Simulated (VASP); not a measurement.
# NdMg2: molecular dynamics, part 2 of 3

Wanted: temperature, pressure and structure of NdMg2 along a short trajectory. The start is a cell from a database of measured crystal structures.

VASP 6.6.1; PBEsol, 4f electrons in the core; plane waves and PAW (Nd_3, Mg).

Still holding for the runs below: The data set Nd_3 holds the 4f electrons frozen in the core, so no f bands or f moments appear.

So far. Step 2 (Relax the host): The run ended after 3 ionic steps, 0.022 eV below its first step, once forces and stress met EDIFFG = -0.02.

### Step 3. Molecular dynamics

System of this step: NdMg2. The structure is cubic, space group Fd-3m (No. 227). The conventional cell has a = 8.575 Å, b = 8.575 Å, c = 8.575 Å, α = 90.00°, β = 90.00°, γ = 90.00°. Nearest to Nd lie 12 Mg at 3.56 Å and 4 Nd at 3.71 Å. Nearest to Mg lie 6 Mg at 3.03 Å and 6 Nd at 3.56 Å. Farther neighbours are not listed.

Few k-points, a looser threshold and, at fixed cell, a modest cutoff make many steps affordable, at some cost in the accuracy of forces and more in that of pressure. The electronic smearing is set to the highest ionic temperature of the stage, and to no less than 300 K.

Input file INCAR:

```
SYSTEM = NdMg2
PREC = Normal
ENCUT = 220
EDIFF = 1E-04
NELM = 120
ISMEAR = -1
SIGMA = 0.0517
LREAL = Auto
ALGO = VeryFast
GGA = PS
NBANDS = 84
LWAVE = .FALSE.
LCHARG = .FALSE.
NCORE = 4
IBRION = 0
NSW = 150
POTIM = 2
TEBEG = 600
TEEND = 600
ISYM = 0
ISIF = 2
NELMIN = 4
MAXMIX = 40
NBLOCK = 1
RANDOM_SEED = 4983 0 0
NWRITE = 1
MDALGO = 1
ANDERSEN_PROB = 0
```

Input file POSCAR:

```
NdMg2
1.0
    8.5753445526      0.0000000000      0.0000000000
    0.0000000000      8.5753445526      0.0000000000
    0.0000000000      0.0000000000      8.5753445526
Nd Mg
8 16
Direct
    0.7500000000      0.7500000000      0.7500000000
    0.2500000000      0.2500000000      0.7500000000
    0.2500000000      0.7500000000      0.2500000000
    0.7500000000      0.2500000000      0.2500000000
    0.5000000000      0.5000000000      0.5000000000
    0.0000000000      0.0000000000      0.5000000000
    0.0000000000      0.5000000000      0.0000000000
    0.5000000000      0.0000000000      0.0000000000
    0.3750000000      0.1250000000      0.3750000000
    0.8750000000      0.6250000000      0.3750000000
    0.8750000000      0.1250000000      0.8750000000
    0.3750000000      0.6250000000      0.8750000000
    0.3750000000      0.3750000000      0.1250000000
    0.8750000000      0.8750000000      0.1250000000
    0.8750000000      0.3750000000      0.6250000000
    0.3750000000      0.8750000000      0.6250000000
    0.1250000000      0.3750000000      0.3750000000
    0.6250000000      0.8750000000      0.3750000000
    0.6250000000      0.3750000000      0.8750000000
    0.1250000000      0.8750000000      0.8750000000
    0.1250000000      0.1250000000      0.1250000000
    0.6250000000      0.6250000000      0.1250000000
    0.6250000000      0.1250000000      0.6250000000
    0.1250000000      0.6250000000      0.6250000000
```

Input file KPOINTS:

```
Automatic mesh
0
Monkhorst-Pack
2 2 2
0 0 0
```

Potentials, in the order of the species: Nd_3 and Mg (PBE family, release 64).

On the command line:

```
> mpirun -np 4 vasp_std
```

Output:

```text
[banner, memory and clock lines left out]
running    4 mpi-ranks, on    1 nodes
 distrk:  each k-point on    4 cores,    1 groups
 distr:  one band on    4 cores,    1 groups

 POSCAR found type information on POSCAR NdMg
 POSCAR found :  2 types and      24 ions
 [... a notice as in an earlier step ...]

 LDA part: xc-table for (Slater+PW92), standard interpolation
 POSCAR, INCAR and KPOINTS ok, starting setup
 FFT: planning ... GRIDC
 FFT: planning ... GRID_SOFT
 FFT: planning ... GRID
 WAVECAR not read
 prediction of wavefunctions initialized - no I/O
 entering main loop
       N       E                     dE             d eps       ncg     rms          rms(c)
RMM:   1     0.592687769816E+03    0.59269E+03   -0.27441E+04   336   0.542E+02
RMM:   2    -0.529186014325E+02   -0.64561E+03   -0.10027E+04   336   0.175E+02
RMM:   3    -0.168721551213E+02    0.36046E+02   -0.16838E+03   336   0.999E+01
RMM:   4    -0.426633702711E+02   -0.25791E+02   -0.25440E+02   336   0.378E+01
RMM:   5    -0.520395287887E+02   -0.93762E+01   -0.94123E+01   336   0.236E+01
RMM:   6    -0.579196099332E+02   -0.58801E+01   -0.55147E+01   336   0.158E+01
RMM:   7    -0.618574766397E+02   -0.39379E+01   -0.38815E+01   336   0.137E+01
RMM:   8    -0.650081131384E+02   -0.31506E+01   -0.29593E+01   336   0.108E+01
RMM:   9    -0.702696844682E+02   -0.52616E+01   -0.58970E+01  1131   0.106E+01
RMM:  10    -0.713537959192E+02   -0.10841E+01   -0.10086E+01  1161   0.406E+00
RMM:  11    -0.716585191569E+02   -0.30472E+00   -0.26274E+00  1164   0.231E+00
RMM:  12    -0.717453070900E+02   -0.86788E-01   -0.78163E-01  1162   0.121E+00    0.117E+01
RMM:  13    -0.706282975888E+02    0.11170E+01   -0.24625E+00   972   0.282E+00    0.656E+00
RMM:  14    -0.704464485688E+02    0.18185E+00   -0.10305E+00   962   0.261E+00    0.148E+00
RMM:  15    -0.704128004098E+02    0.33648E-01   -0.28728E-01   888   0.132E+00    0.404E-01
RMM:  16    -0.704206375794E+02   -0.78372E-02   -0.96793E-02   962   0.600E-01    0.396E-01
RMM:  17    -0.704246001983E+02   -0.39626E-02   -0.42081E-02  1120   0.293E-01    0.250E-01
RMM:  18    -0.704254637139E+02   -0.86352E-03   -0.18462E-02  1009   0.289E-01    0.266E-01
RMM:  19    -0.704266594124E+02   -0.11957E-02   -0.11724E-02  1004   0.201E-01    0.426E-02
RMM:  20    -0.704272574214E+02   -0.59801E-03   -0.61754E-03   957   0.960E-02    0.594E-02
RMM:  21    -0.704275823813E+02   -0.32496E-03   -0.35407E-03   733   0.639E-02    0.531E-02
RMM:  22    -0.704277224698E+02   -0.14009E-03   -0.17467E-03   622   0.527E-02    0.697E-03
RMM:  23    -0.704278207946E+02   -0.98325E-04   -0.10422E-03   573   0.386E-02    0.103E-02
RMM:  24    -0.704278645391E+02   -0.43745E-04   -0.46074E-04   510   0.317E-02
      1 T=   600. E= -.68644067E+02 F= -.70427865E+02 E0= -.70213082E+02  EK= 0.17838E+01 SP= 0.00E+00 SK= 0.00E+00
 bond charge predicted
       N       E                     dE             d eps       ncg     rms          rms(c)
RMM:   1    -0.704177102296E+02    0.10111E-01   -0.61135E-01   672   0.209E+00    0.233E-01
RMM:   2    -0.704220412312E+02   -0.43310E-02   -0.49360E-02   758   0.687E-01    0.444E-01
RMM:   3    -0.704209421426E+02    0.10991E-02   -0.13557E-02  1002   0.364E-01    0.116E-01
RMM:   4    -0.704212401555E+02   -0.29801E-03   -0.41005E-03  1035   0.188E-01    0.163E-01
RMM:   5    -0.704213200881E+02   -0.79933E-04   -0.20048E-03  1024   0.107E-01    0.164E-01
RMM:   6    -0.704212448088E+02    0.75279E-04   -0.10959E-03   957   0.887E-02    0.389E-02
RMM:   7    -0.704213044130E+02   -0.59604E-04   -0.53974E-04   814   0.670E-02
      2 T=   598. E= -.68644286E+02 F= -.70421304E+02 E0= -.70206720E+02  EK= 0.17770E+01 SP= 0.00E+00 SK= 0.00E+00
[... from here on, the cycles between the ionic steps are left out ...]
      3 T=   591. E= -.68644573E+02 F= -.70401406E+02 E0= -.70187197E+02  EK= 0.17568E+01 SP= 0.00E+00 SK= 0.00E+00
      5 T=   564. E= -.68644197E+02 F= -.70322430E+02 E0= -.70109909E+02  EK= 0.16782E+01 SP= 0.00E+00 SK= 0.00E+00
[...]
WARNING in EDDRMM: call to ZHEGV failed, returncode =   6  3     42
      7 T=   523. E= -.68643953E+02 F= -.70198125E+02 E0= -.69988377E+02  EK= 0.15542E+01 SP= 0.00E+00 SK= 0.00E+00
[...]
WARNING in EDDRMM: call to ZHEGV failed, returncode =   8  4     63
      9 T=   470. E= -.68643828E+02 F= -.70040390E+02 E0= -.69834367E+02  EK= 0.13966E+01 SP= 0.00E+00 SK= 0.00E+00
[...]
WARNING in EDDRMM: call to ZHEGV failed, returncode =   8  4     63
     11 T=   411. E= -.68643491E+02 F= -.69864145E+02 E0= -.69662332E+02  EK= 0.12207E+01 SP= 0.00E+00 SK= 0.00E+00
     13 T=   351. E= -.68643314E+02 F= -.69685724E+02 E0= -.69488408E+02  EK= 0.10424E+01 SP= 0.00E+00 SK= 0.00E+00
     15 T=   295. E= -.68643104E+02 F= -.69521350E+02 E0= -.69328676E+02  EK= 0.87825E+00 SP= 0.00E+00 SK= 0.00E+00
[...]
WARNING in EDDRMM: call to ZHEGV failed, returncode =   6  3     52
     17 T=   249. E= -.68643010E+02 F= -.69384698E+02 E0= -.69196553E+02  EK= 0.74169E+00 SP= 0.00E+00 SK= 0.00E+00
     19 T=   216. E= -.68642955E+02 F= -.69285175E+02 E0= -.69101335E+02  EK= 0.64222E+00 SP= 0.00E+00 SK= 0.00E+00
[...]
WARNING in EDDRMM: call to ZHEGV failed, returncode =   8  4     61
[...]
WARNING in EDDRMM: call to ZHEGV failed, returncode =   8  4     60
     21 T=   196. E= -.68642998E+02 F= -.69227115E+02 E0= -.69047206E+02  EK= 0.58412E+00 SP= 0.00E+00 SK= 0.00E+00
     23 T=   191. E= -.68643213E+02 F= -.69209915E+02 E0= -.69033460E+02  EK= 0.56670E+00 SP= 0.00E+00 SK= 0.00E+00
     25 T=   197. E= -.68643437E+02 F= -.69228441E+02 E0= -.69055026E+02  EK= 0.58500E+00 SP= 0.00E+00 SK= 0.00E+00
     27 T=   212. E= -.68643739E+02 F= -.69274815E+02 E0= -.69103934E+02  EK= 0.63108E+00 SP= 0.00E+00 SK= 0.00E+00
[...]
WARNING in EDDRMM: call to ZHEGV failed, returncode =   8  4     64
     29 T=   234. E= -.68643935E+02 F= -.69339528E+02 E0= -.69170670E+02  EK= 0.69559E+00 SP= 0.00E+00 SK= 0.00E+00
     31 T=   259. E= -.68644215E+02 F= -.69412749E+02 E0= -.69245474E+02  EK= 0.76853E+00 SP= 0.00E+00 SK= 0.00E+00
     33 T=   283. E= -.68644493E+02 F= -.69485610E+02 E0= -.69319436E+02  EK= 0.84112E+00 SP= 0.00E+00 SK= 0.00E+00
[...]
WARNING in EDDRMM: call to ZHEGV failed, returncode =   6  3     45
[...]
WARNING in EDDRMM: call to ZHEGV failed, returncode =   8  4     61
     35 T=   305. E= -.68644633E+02 F= -.69550594E+02 E0= -.69385101E+02  EK= 0.90596E+00 SP= 0.00E+00 SK= 0.00E+00
[...]
65 T=   268. E= -.68646099E+02 F= -.69443170E+02 E0= -.69292627E+02  EK= 0.79707E+00 SP= 0.00E+00 SK= 0.00E+00
     67 T=   258. E= -.68646084E+02 F= -.69411957E+02 E0= -.69263065E+02  EK= 0.76587E+00 SP= 0.00E+00 SK= 0.00E+00
     69 T=   247. E= -.68646046E+02 F= -.69381565E+02 E0= -.69234068E+02  EK= 0.73552E+00 SP= 0.00E+00 SK= 0.00E+00
[...]
WARNING in EDDRMM: call to ZHEGV failed, returncode =   6  3     56
     71 T=   239. E= -.68646065E+02 F= -.69355847E+02 E0= -.69209543E+02  EK= 0.70978E+00 SP= 0.00E+00 SK= 0.00E+00
     73 T=   233. E= -.68646113E+02 F= -.69338504E+02 E0= -.69193269E+02  EK= 0.69239E+00 SP= 0.00E+00 SK= 0.00E+00
     75 T=   231. E= -.68646131E+02 F= -.69332272E+02 E0= -.69188088E+02  EK= 0.68614E+00 SP= 0.00E+00 SK= 0.00E+00
     77 T=   233. E= -.68646161E+02 F= -.69338314E+02 E0= -.69195148E+02  EK= 0.69215E+00 SP= 0.00E+00 SK= 0.00E+00
[...]
WARNING in EDDRMM: call to ZHEGV failed, returncode =   8  4     44
     79 T=   239. E= -.68646232E+02 F= -.69355926E+02 E0= -.69213843E+02  EK= 0.70969E+00 SP= 0.00E+00 SK= 0.00E+00
     81 T=   248. E= -.68646258E+02 F= -.69382444E+02 E0= -.69241486E+02  EK= 0.73619E+00 SP= 0.00E+00 SK= 0.00E+00
[...]
WARNING in EDDRMM: call to ZHEGV failed, returncode =   6  3     62
[...]
WARNING in EDDRMM: call to ZHEGV failed, returncode =   8  4     59
     83 T=   258. E= -.68646455E+02 F= -.69413630E+02 E0= -.69273878E+02  EK= 0.76718E+00 SP= 0.00E+00 SK= 0.00E+00
[...]
WARNING in EDDRMM: call to ZHEGV failed, returncode =   6  3     58
     85 T=   268. E= -.68646577E+02 F= -.69444352E+02 E0= -.69305832E+02  EK= 0.79778E+00 SP= 0.00E+00 SK= 0.00E+00
     87 T=   277. E= -.68646631E+02 F= -.69469629E+02 E0= -.69332292E+02  EK= 0.82300E+00 SP= 0.00E+00 SK= 0.00E+00
     89 T=   282. E= -.68646638E+02 F= -.69485350E+02 E0= -.69349152E+02  EK= 0.83871E+00 SP= 0.00E+00 SK= 0.00E+00
[...]
WARNING in EDDRMM: call to ZHEGV failed, returncode =   6  3     61
[...]
WARNING in EDDRMM: call to ZHEGV failed, returncode =   6  3     60
     91 T=   283. E= -.68646536E+02 F= -.69488815E+02 E0= -.69353507E+02  EK= 0.84228E+00 SP= 0.00E+00 SK= 0.00E+00
     93 T=   280. E= -.68646335E+02 F= -.69479400E+02 E0= -.69344804E+02  EK= 0.83307E+00 SP= 0.00E+00 SK= 0.00E+00
     95 T=   273. E= -.68646187E+02 F= -.69458402E+02 E0= -.69324286E+02  EK= 0.81222E+00 SP= 0.00E+00 SK= 0.00E+00
[...]
WARNING in EDDRMM: call to ZHEGV failed, returncode =   8  4     59
     97 T=   263. E= -.68646110E+02 F= -.69428990E+02 E0= -.69295096E+02  EK= 0.78288E+00 SP= 0.00E+00 SK= 0.00E+00
[...]
WARNING in EDDRMM: call to ZHEGV failed, returncode =   6  3     37
     99 T=   252. E= -.68646283E+02 F= -.69395880E+02 E0= -.69262032E+02  EK= 0.74960E+00 SP= 0.00E+00 SK= 0.00E+00
[...]
WARNING in EDDRMM: call to ZHEGV failed, returncode =   8  4     45
    101 T=   242. E= -.68646259E+02 F= -.69364531E+02 E0= -.69230570E+02  EK= 0.71827E+00 SP= 0.00E+00 SK= 0.00E+00
    103 T=   234. E= -.68646127E+02 F= -.69340750E+02 E0= -.69206520E+02  EK= 0.69462E+00 SP= 0.00E+00 SK= 0.00E+00
    105 T=   230. E= -.68646113E+02 F= -.69330032E+02 E0= -.69195370E+02  EK= 0.68392E+00 SP= 0.00E+00 SK= 0.00E+00
[...]
WARNING in EDDRMM: call to ZHEGV failed, returncode =   6  3     61
    107 T=   232. E= -.68646121E+02 F= -.69336796E+02 E0= -.69201571E+02  EK= 0.69067E+00 SP= 0.00E+00 SK= 0.00E+00
    109 T=   241. E= -.68646265E+02 F= -.69363841E+02 E0= -.69227870E+02  EK= 0.71758E+00 SP= 0.00E+00 SK= 0.00E+00
[...]
WARNING in EDDRMM: call to ZHEGV failed, returncode =   6  3     53
    111 T=   258. E= -.68646421E+02 F= -.69412138E+02 E0= -.69275349E+02  EK= 0.76572E+00 SP= 0.00E+00 SK= 0.00E+00
    113 T=   280. E= -.68646603E+02 F= -.69480410E+02 E0= -.69342614E+02  EK= 0.83381E+00 SP= 0.00E+00 SK= 0.00E+00
[...]
WARNING in EDDRMM: call to ZHEGV failed, returncode =   8  4     62
    115 T=   309. E= -.68646805E+02 F= -.69564895E+02 E0= -.69425954E+02  EK= 0.91809E+00 SP= 0.00E+00 SK= 0.00E+00
    117 T=   341. E= -.68647039E+02 F= -.69659691E+02 E0= -.69519531E+02  EK= 0.10127E+01 SP= 0.00E+00 SK= 0.00E+00
    119 T=   373. E= -.68647380E+02 F= -.69757175E+02 E0= -.69615686E+02  EK= 0.11098E+01 SP= 0.00E+00 SK= 0.00E+00
    121 T=   404. E= -.68647626E+02 F= -.69848875E+02 E0= -.69705976E+02  EK= 0.12012E+01 SP= 0.00E+00 SK= 0.00E+00
[...]
WARNING in EDDRMM: call to ZHEGV failed, returncode =   8  4     46
    123 T=   430. E= -.68647864E+02 F= -.69926337E+02 E0= -.69782140E+02  EK= 0.12785E+01 SP= 0.00E+00 SK= 0.00E+00
    125 T=   449. E= -.68648088E+02 F= -.69982506E+02 E0= -.69836980E+02  EK= 0.13344E+01 SP= 0.00E+00 SK= 0.00E+00
    128 T=   460. E= -.68648346E+02 F= -.70016509E+02 E0= -.69869020E+02  EK= 0.13682E+01 SP= 0.00E+00 SK= 0.00E+00
[...]
WARNING in EDDRMM: call to ZHEGV failed, returncode =   8  4     49
    130 T=   456. E= -.68648442E+02 F= -.70003494E+02 E0= -.69854718E+02  EK= 0.13551E+01 SP= 0.00E+00 SK= 0.00E+00
    132 T=   443. E= -.68648339E+02 F= -.69964109E+02 E0= -.69814036E+02  EK= 0.13158E+01 SP= 0.00E+00 SK= 0.00E+00
    134 T=   422. E= -.68648092E+02 F= -.69903124E+02 E0= -.69751947E+02  EK= 0.12550E+01 SP= 0.00E+00 SK= 0.00E+00
    136 T=   397. E= -.68647677E+02 F= -.69828126E+02 E0= -.69675966E+02  EK= 0.11804E+01 SP= 0.00E+00 SK= 0.00E+00
    138 T=   370. E= -.68647101E+02 F= -.69748141E+02 E0= -.69595243E+02  EK= 0.11010E+01 SP= 0.00E+00 SK= 0.00E+00
    140 T=   345. E= -.68646024E+02 F= -.69673077E+02 E0= -.69519557E+02  EK= 0.10271E+01 SP= 0.00E+00 SK= 0.00E+00
    142 T=   325. E= -.68644236E+02 F= -.69611403E+02 E0= -.69457992E+02  EK= 0.96717E+00 SP= 0.00E+00 SK= 0.00E+00
    144 T=   312. E= -.68641685E+02 F= -.69567939E+02 E0= -.69414682E+02  EK= 0.92625E+00 SP= 0.00E+00 SK= 0.00E+00
    146 T=   306. E= -.68641861E+02 F= -.69550443E+02 E0= -.69397606E+02  EK= 0.90858E+00 SP= 0.00E+00 SK= 0.00E+00
[...]
WARNING in EDDRMM: call to ZHEGV failed, returncode =   8  4     54
    148 T=   308. E= -.68642149E+02 F= -.69556407E+02 E0= -.69404117E+02  EK= 0.91426E+00 SP= 0.00E+00 SK= 0.00E+00
[...]
WARNING in EDDRMM: call to ZHEGV failed, returncode =   6  3     58
    149 T=   311. E= -.68642303E+02 F= -.69566674E+02 E0= -.69414664E+02  EK= 0.92437E+00 SP= 0.00E+00 SK= 0.00E+00
Information: wavefunction orthogonal band   69  0.8953
Information: wavefunction orthogonal band   72  0.8962
Information: wavefunction orthogonal band   75  0.8527
Information: wavefunction orthogonal band   76  0.8940
Information: wavefunction orthogonal band   77  0.8962
Information: wavefunction orthogonal band   78  0.8573
Information: wavefunction orthogonal band   79  0.8968
Information: wavefunction orthogonal band   81  0.8922
Information: wavefunction orthogonal band   67  0.8803
Information: wavefunction orthogonal band   68  0.8742
Information: wavefunction orthogonal band   78  0.8874
Information: wavefunction orthogonal band   80  0.8931
 bond charge predicted
 prediction of wavefunctions
       N       E                     dE             d eps       ncg     rms          rms(c)
RMM:   1    -0.695797787293E+02   -0.13175E-01   -0.52968E-02   908   0.346E-01    0.995E-03
RMM:   2    -0.695802821399E+02   -0.50341E-03   -0.50112E-03   948   0.143E-01    0.107E-02
RMM:   3    -0.695804331744E+02   -0.15103E-03   -0.14257E-03   920   0.677E-02    0.999E-03
RMM:   4    -0.695805062650E+02   -0.73091E-04   -0.65686E-04   805   0.453E-02
    150 T=   316. E= -.68642426E+02 F= -.69580506E+02 E0= -.69428793E+02  EK= 0.93808E+00 SP= 0.00E+00 SK= 0.00E+00
Information: wavefunction orthogonal band   77  0.8905
Information: wavefunction orthogonal band   75  0.8814
Information: wavefunction orthogonal band   76  0.8767
Information: wavefunction orthogonal band   82  0.8906
Information: wavefunction orthogonal band   84  0.8784
 bond charge predicted
 prediction of wavefunctions
 wavefunctions rotated
```

It took 5.3 min on 4 MPI ranks of AMD EPYC 9R45, shared host; peak memory 0.53 GiB; 21 min of CPU time.

(Continued in part 3 of 3.)

[Lines on the potential files, build, host, timing and source positions are cut from VASP's logs without a mark.]

[Logs are printed without paths, hosts, clocks, repeated set-up lines and the standing remarks that a program may print on its own settings, such as how far it seeks lower states.]

[Hosts, paths, dates, database ids (printed as entryN), source tags and the programs' standing remarks are cut or masked in the printed files.]

[Runs that stopped without an error message from VASP are left out.]
